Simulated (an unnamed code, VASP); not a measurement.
# Cross-check of Ga27As26C between VASP and the unnamed code, part 2 of 2

Wanted: the spread between two codes on one cell, functional and k mesh.  The structure shown is the end of the VASP relaxation below.

VASP 6.6.1 and the unnamed code.

So far: Starting point; VASP: relaxation, PBEsol.

### Step 3. The unnamed code: single point, PBEsol

Level of this step: the unnamed code beside VASP: Kohn-Sham DFT, plane waves, PBEsol (unnamed code).

The unnamed code runs on its default PAW (the set named soft_2) files.

The same cell, functional, mesh and smearing now go to the unnamed code, which takes its cutoff from its data sets.

Input file input.yaml:

```yaml
crystal:
  lattice:
    - [0.0, 8.52337655, 8.52337655]
    - [8.52337655, 0.0, 8.52337655]
    - [8.52337655, 8.52337655, 0.0]
  atoms:
    - { symbol: C, position: [0.24935597, 0.25015007, 0.25002635] }
    - { symbol: As, position: [0.25096492, 0.25135026, 0.57637754] }
    - { symbol: As, position: [0.25131718, 0.25152928, 0.92128109] }
    - { symbol: As, position: [0.25115985, 0.57597422, 0.25154297] }
    - { symbol: As, position: [0.24990783, 0.58336771, 0.5833905] }
    - { symbol: As, position: [0.2512481, 0.57622044, 0.92126614] }
    - { symbol: As, position: [0.25140665, 0.92127002, 0.25149833] }
    - { symbol: As, position: [0.25140664, 0.92135558, 0.57587333] }
    - { symbol: As, position: [0.25032323, 0.9165787, 0.91677499] }
    - { symbol: As, position: [0.57477264, 0.25168801, 0.25188873] }
    - { symbol: As, position: [0.58330219, 0.25001423, 0.58331124] }
    - { symbol: As, position: [0.57560955, 0.25149614, 0.92141257] }
    - { symbol: As, position: [0.58332686, 0.58328435, 0.2499594] }
    - { symbol: As, position: [0.58328149, 0.58332424, 0.58340738] }
    - { symbol: As, position: [0.58268286, 0.58264367, 0.91735845] }
    - { symbol: As, position: [0.57582347, 0.92133982, 0.25143156] }
    - { symbol: As, position: [0.58270517, 0.91733229, 0.58266218] }
    - { symbol: As, position: [0.58266317, 0.91735261, 0.91731553] }
    - { symbol: As, position: [0.92096333, 0.25119608, 0.25150595] }
    - { symbol: As, position: [0.92108874, 0.25110812, 0.57650314] }
    - { symbol: As, position: [0.91607388, 0.25030311, 0.91708684] }
    - { symbol: As, position: [0.92112405, 0.57554413, 0.25175066] }
    - { symbol: As, position: [0.91723504, 0.58275691, 0.58268404] }
    - { symbol: As, position: [0.9172868, 0.58266714, 0.91737855] }
    - { symbol: As, position: [0.9162393, 0.91657916, 0.25045921] }
    - { symbol: As, position: [0.91726915, 0.91730782, 0.58269479] }
    - { symbol: As, position: [0.91643636, 0.91635212, 0.91690632] }
    - { symbol: Ga, position: [0.99993287, 0.99995406, 0.00016985] }
    - { symbol: Ga, position: [0.0013105, 0.00110382, 0.33120293] }
    - { symbol: Ga, position: [0.00124267, 0.00095131, 0.66650613] }
    - { symbol: Ga, position: [0.0011963, 0.33119739, 0.00139159] }
    - { symbol: Ga, position: [0.03847557, 0.31985546, 0.32080835] }
    - { symbol: Ga, position: [0.00080229, 0.33139245, 0.66672668] }
    - { symbol: Ga, position: [0.0010794, 0.66601752, 0.00172303] }
    - { symbol: Ga, position: [0.0010796, 0.66624506, 0.33117869] }
    - { symbol: Ga, position: [0.99952216, 0.66682101, 0.66685081] }
    - { symbol: Ga, position: [0.33114119, 0.00141413, 0.00144116] }
    - { symbol: Ga, position: [0.32028684, 0.03940963, 0.32009866] }
    - { symbol: Ga, position: [0.33124067, 0.00113646, 0.66642326] }
    - { symbol: Ga, position: [0.31983745, 0.32069044, 0.0392265] }
    - { symbol: Ga, position: [0.31886597, 0.32047569, 0.32083705] }
    - { symbol: Ga, position: [0.33275245, 0.33280266, 0.6672042] }
    - { symbol: Ga, position: [0.33125536, 0.66624778, 0.00139114] }
    - { symbol: Ga, position: [0.33277482, 0.66717883, 0.332824] }
    - { symbol: Ga, position: [0.33272327, 0.66732949, 0.66719955] }
    - { symbol: Ga, position: [0.66608911, 0.00137363, 0.00135418] }
    - { symbol: Ga, position: [0.66588408, 0.0016919, 0.33112173] }
    - { symbol: Ga, position: [0.66676485, 0.9996869, 0.66677581] }
    - { symbol: Ga, position: [0.66572954, 0.33108863, 0.00183031] }
    - { symbol: Ga, position: [0.66688776, 0.33266877, 0.33275572] }
    - { symbol: Ga, position: [0.66705248, 0.33278565, 0.66733234] }
    - { symbol: Ga, position: [0.66677147, 0.66681951, 0.99963117] }
    - { symbol: Ga, position: [0.66706245, 0.66719025, 0.33286991] }
    - { symbol: Ga, position: [0.66676561, 0.66678747, 0.66680501] }
total_charge: -1
hamiltonian:
  xc: pbesol
  pseudopotentials: { kind: paw }
kpoints:
  mp_grid: { grid: [2, 2, 2] }
scf:
  occupations: { method: gaussian, width: 0.05 }
  n_extra_bands: 17
output:
  forces: true
  eigenvalues: true
  write_density: true
  write_potential: true
  elf: true
  volumetric_format: npy
```

The run is started by

```console
$ dft run input.yaml --threads 4 --pin off --max-ram 18432MiB --backend cpu --events-out ev --progress --plain --runs-dir out
```

Numbers of over 12 decimals in the logs are rounded to 6 here.

Output:

```text
scf.n_extra_bands = 17 over 373 filled bands (N_el = 746.0): the run solves 390 bands
Engine: dft, aarch64-unknown-linux-gnu
Pseudopotentials: kind: paw
Pseudopotential: C, paw, valence charge 4, recommended cutoff 420 eV (normal), C.paw
Pseudopotential: As, paw, valence charge 15, recommended cutoff 420 eV (normal), As.paw
Pseudopotential: Ga, paw, valence charge 13, recommended cutoff 420 eV (normal), Ga.paw
Functional definition: PBEsol
  exchange = pbesol_x
  correlation = pbesol_c
Crystal: 54 atoms, lattice volume = 1238.412 Å³
Basis set: ecut = 420 eV, 24213 PW (Γ), exchange–correlation on 162×162×162 points (8 copies of the dense FFT grid, shifted against one another)
Bands: 390, of which v1, the nominal top of the filled ones, is band 373 counted from 1 (372 counted from 0)
Symmetry: 1 space group operations
Space group: P1 (ITA 1), of the structure as read, at distance tolerance 1.1e-4 Å
k-points: 8
Non-local potential: C, projectors of the file, l = 0: 2, l = 1: 2, l = 2: 1
Non-local potential: As, projectors of the file, l = 0: 2, l = 1: 2, l = 2: 3, l = 3: 1
Non-local potential: Ga, projectors of the file, l = 0: 2, l = 1: 2, l = 2: 3, l = 3: 1
PAW form: soft (Blöchl's): semilocal exchange-correlation on the pseudo side does not see the compensation charge
PAW frozen core: C, regenerated for the run's functional, and the local potential with it (the file was generated under x = pbe(κ = 0.804, μ = 0.219515), c = pbe(β = 0.066725))
PAW frozen core: As, regenerated for the run's functional, and the local potential with it (the file was generated under x = pbe(κ = 0.804, μ = 0.219515), c = pbe(β = 0.066725))
PAW frozen core: Ga, regenerated for the run's functional, and the local potential with it (the file was generated under x = pbe(κ = 0.804, μ = 0.219515), c = pbe(β = 0.066725))
PAW one-centre angular grid: C, 110 points (default); XC on 64 Gauss nodes
PAW one-centre angular grid: As, 590 points (default); XC on 64 Gauss nodes
PAW one-centre angular grid: Ga, 590 points (default); XC on 64 Gauss nodes
Initial density: superposition of atomic densities (neutral atoms scaled as one to the charged cell's electrons: chi_scale 0, normalization atom), corrected by the library's trained network
Initial wavefunctions: pseudopotential atomic-orbital guess
Functional: x = pbesol(κ = 0.804, μ = 0.123457), c = pbesol(β = 0.046)
SCF iter   1: F=—  HF=-226457.955602 eV  |F-HF|=—  |Δ(HF+E_count)|=         —  Δρ=7.38e-3  dr2=6.05e-1  ethr=1.77e-3  ⟨swp⟩=5.9  Hψ=13163  notcnv=0
preconditioner: auto → Resta (q_TF=auto, 2.507 Å⁻¹)  ε∞=4.6  [insulator: Δε(μ)=0.134 eV  Ē_g=12.309 eV  σ=0.050 eV  W_gap=0.93  n_scr=330 (ndim 8)  ℏωp=23.3 eV  f_vac=0.089  D(μ)=1.59/eV (n_scr^D=0)  ε∞_Penn≈4.6]
SCF iter   2: F=—  HF=-226457.733489 eV  |F-HF|=—  |Δ(HF+E_count)|=   2.22e-1  Δρ=2.56e-3  dr2=1.21e-1  ethr=8.10e-5  ⟨swp⟩=2.0  Hψ=5985  notcnv=0  defer=79
SCF iter   3: F=—  HF=-226457.690828 eV  |F-HF|=—  |Δ(HF+E_count)|=   4.27e-2  Δρ=1.32e-3  dr2=3.26e-2  ethr=1.62e-5  ⟨swp⟩=2.0  Hψ=4985  notcnv=0  defer=79
SCF iter   4: F=—  HF=-226457.682382 eV  |F-HF|=—  |Δ(HF+E_count)|=   8.45e-3  Δρ=5.35e-4  dr2=3.74e-3  ethr=4.37e-6  ⟨swp⟩=2.0  Hψ=4985  notcnv=0  defer=79
SCF iter   5: F=—  HF=-226457.683359 eV  |F-HF|=—  |Δ(HF+E_count)|=   9.77e-4  Δρ=1.83e-4  dr2=5.86e-4  ethr=5.01e-7  ⟨swp⟩=3.0  Hψ=6025  notcnv=0  defer=79
SCF iter   6: F=—  HF=-226457.683549 eV  |F-HF|=—  |Δ(HF+E_count)|=   1.90e-4  Δρ=6.04e-5  dr2=5.16e-5  ethr=7.86e-8  ⟨swp⟩=2.0  Hψ=6025  notcnv=0  defer=79
SCF iter   7: F=—  HF=-226457.683939 eV  |F-HF|=—  |Δ(HF+E_count)|=   3.90e-4  Δρ=3.29e-5  dr2=2.04e-5  ethr=6.91e-9  ⟨swp⟩=2.0  Hψ=4962  notcnv=0  defer=79
SCF iter   8: F=—  HF=-226457.683944 eV  |F-HF|=—  |Δ(HF+E_count)|=   5.89e-6  Δρ=7.99e-6  dr2=8.62e-7  ethr=2.73e-9  ⟨swp⟩=2.0  Hψ=5866  notcnv=0  defer=79
SCF iter   9: F=-226457.683945 eV  HF=-226457.683945 eV  |F-HF|=4.34e-8  |Δ(HF+E_count)|=   5.48e-7  Δρ=1.43e-6  dr2=3.33e-8  ethr=1.34e-11  ⟨swp⟩=9.5  Hψ=25828  notcnv=0
SCF 1 converged in 9 iterations: F = -226457.683945 eV  dr2 = 3.33e-8
  greatest PAW one-centre occupation: 0.999 electrons in one spin orbital (limit 2), on the As atom at site 9 (counted from 0), in its partial waves of l = 2
SCF converged after 9 iterations
Free energy (F): -226457.683945 eV
Harris-Foulkes:  -226457.683945 eV  (|F-HF|=4.34e-8)
Internal energy: -226457.682977 eV  (E = F + TS)
E sigma→0 (E₀):  -226457.683461 eV
Entropy (-TS):   -0.000968 eV (-0.018 meV/atom)
Fermi energy:    7.794407 eV
--- Per-component energies (eV) ---
  E_band       = -8494.429599
  E_kinetic    = 5893.893005
  E_local      = -104891.458019  (includes V_loc(G=0)·N_el)
  E_nonlocal   = -5843.489175
  E_hartree    = 52577.125350
  E_xc         = -3939.379090
  E_vxc        = -3683.977010  (∫ρ·V_xc dr)
  E_paw        = -99361.890956  (= ΣΔE_a)
  E_vpaw       = -5123.648739  (= ΣTr[D̂ρ^β])
  E_aug_tail   = -0.002998  (compensation charges beyond the density's cutoff)
  E_ewald      = -70940.929742
  E_core_change = 48.448647  (= ΣΔE_core)
  E_smearing   = -0.000968  (= −TS)
  E_closure    = 0.000000  (closes the sum)
  E_deformation_potential = -13.761490  (in the stress; not in F)
  Σ components = -226457.683945   (vs F -226457.683945, Δ=0.00e0)
--- Forces (eV/Å), atoms counted from 1 ---
  atom   1  C      0.00617423     0.00637787    -0.00284044
  atom   2  As     0.00392211     0.00336669    -0.03910581
  atom   3  As    -0.00651971    -0.00917052    -0.03962911
  atom   4  As     0.00752754    -0.04069416     0.00808214
  atom   5  As     0.00463637    -0.00435336    -0.00379214
  atom   6  As     0.03884884    -0.00457097     0.00321368
  atom   7  As    -0.00859843    -0.03783304    -0.01069834
  atom   8  As     0.04038041     0.00719418    -0.00813448
  atom   9  As     0.00519103    -0.01137545    -0.00852418
  atom  10  As    -0.04412577     0.00989522     0.01367660
  atom  11  As    -0.00278729     0.00241862    -0.00805333
  atom  12  As    -0.00547947     0.03750591     0.00534398
  atom  13  As    -0.00320127    -0.00464120     0.00047576
  atom  14  As     0.00606191     0.00258497     0.00336325
  atom  15  As     0.00023997     0.00188007    -0.00459448
  atom  16  As    -0.00869007     0.00775809     0.03470264
  atom  17  As     0.00149497    -0.00532658    -0.00139566
  atom  18  As     0.00570388    -0.00032951    -0.00062189
  atom  19  As    -0.03507272    -0.00987613    -0.00908378
  atom  20  As     0.00632065     0.03114600    -0.00338505
  atom  21  As    -0.01084627     0.00439460    -0.00105460
  atom  22  As     0.01436941    -0.01406050     0.03676232
  atom  23  As    -0.00052989    -0.00023925    -0.00043160
  atom  24  As     0.00135437     0.00383671    -0.00161435
[...]
atom  47  Ga    -0.00169187    -0.00360370    -0.00590589
  atom  48  Ga    -0.02182190     0.02275450    -0.02650097
  atom  49  Ga    -0.00172328    -0.00496737    -0.00583889
  atom  50  Ga     0.00120830     0.00216559     0.00381084
  atom  51  Ga     0.00031419     0.00974576    -0.00021839
  atom  52  Ga    -0.02347964    -0.02492335     0.02223071
  atom  53  Ga     0.00076873     0.00053995     0.00806231
  atom  54  Ga     0.02594728     0.02140620     0.02141884
  max |Σ_I F_I| component: 1.33e-7 eV/Å
--- Band table (eV; the first three rows and the last of 8) ---
  k-point 0: bands = [... 369 lower, 6.9475, 7.7073, 7.7075, 7.7080, 7.8662, 8.5747, 8.7383, 8.7391, ... 13 higher]
  k-point 1: bands = [... 369 lower, 7.3233, 7.3246, 7.3774, 7.3778, 8.5314, 9.0468, 9.2288, 9.3314, ... 13 higher]
  k-point 2: bands = [... 369 lower, 7.3239, 7.3252, 7.3767, 7.3775, 8.5323, 9.0466, 9.2283, 9.3317, ... 13 higher]
  k-point 7: bands = [... 369 lower, 7.3240, 7.3253, 7.3766, 7.3772, 8.5326, 9.0467, 9.2279, 9.3327, ... 13 higher]
```

The job ended after 2.9 min (4 threads of Arm Neoverse V1, shared host; peak memory 10 GiB).

The column dr2 measures how far the density is from self-consistency, as an energy; F and HF (Harris–Foulkes) agree once it is small.

### Step 4. Comparison

Known differences besides the PAW data sets themselves: the data sets hold 746 valence electrons in the unnamed code (default PAW (the set named soft_2) files) and 216 in VASP; the cutoff is 420 eV in the unnamed code and 400 eV in VASP (PREC = Normal, projectors in real space); the unnamed code makes its cores anew for this functional, VASP keeps those of its PBE data sets; VASP leaves aspherical gradient terms in its spheres out (LASPH is not set), the unnamed code keeps them. Total energies have different zeros and are not compared.

The two programs side by side:

```csv
quantity,unnamed code,VASP,difference
gap on the k mesh (eV),0.158,0.214,-0.056
```

At this near-relaxed geometry the largest component of a force difference is 63 meV/Å.

### Step 5. Further runs

The difference is large enough to ask for its cause, so further runs change the set-up of one program at a time, as the table lists.

```csv
run,r.m.s. force difference (meV/Å)
as above,20
"cores kept as stored, as VASP does, whose cores stay as stored",20
norm-conserving potentials (cutoff 1143 eV),19
```

Wall times of the further runs, in the table's order: the unnamed code 2.2 min and the unnamed code 8.3 min, on 4 threads of Arm Neoverse V1, shared host.

### Step 6. Outcome

```yaml
r_m_s_force_difference_single_point_pbesol: 20 meV/Å
difference_in_gap_on_the_k_mesh_single_point_pbesol: -0.056 eV
```

**Reading.** The r.m.s. force difference is 20 meV/Å (single point, PBEsol), beyond the 12 meV/Å picked in this series as the mark of a large difference. For single point, PBEsol: no further run halves the r.m.s. force difference; only the unnamed code's side was varied. 1 further run on this material is not shown. How closely two codes agree says nothing of how well the functional describes the real material.

[Lines on the potential files, build, host, timing and source positions are cut from VASP's logs without a mark.]

[Logs are printed without paths, hosts, clocks, repeated set-up lines and the standing remarks that a program may print on its own settings, such as how far it seeks lower states.]

[Hosts, paths, dates, database ids (printed as entryN), source tags and the programs' standing remarks are cut or masked in the printed files.]
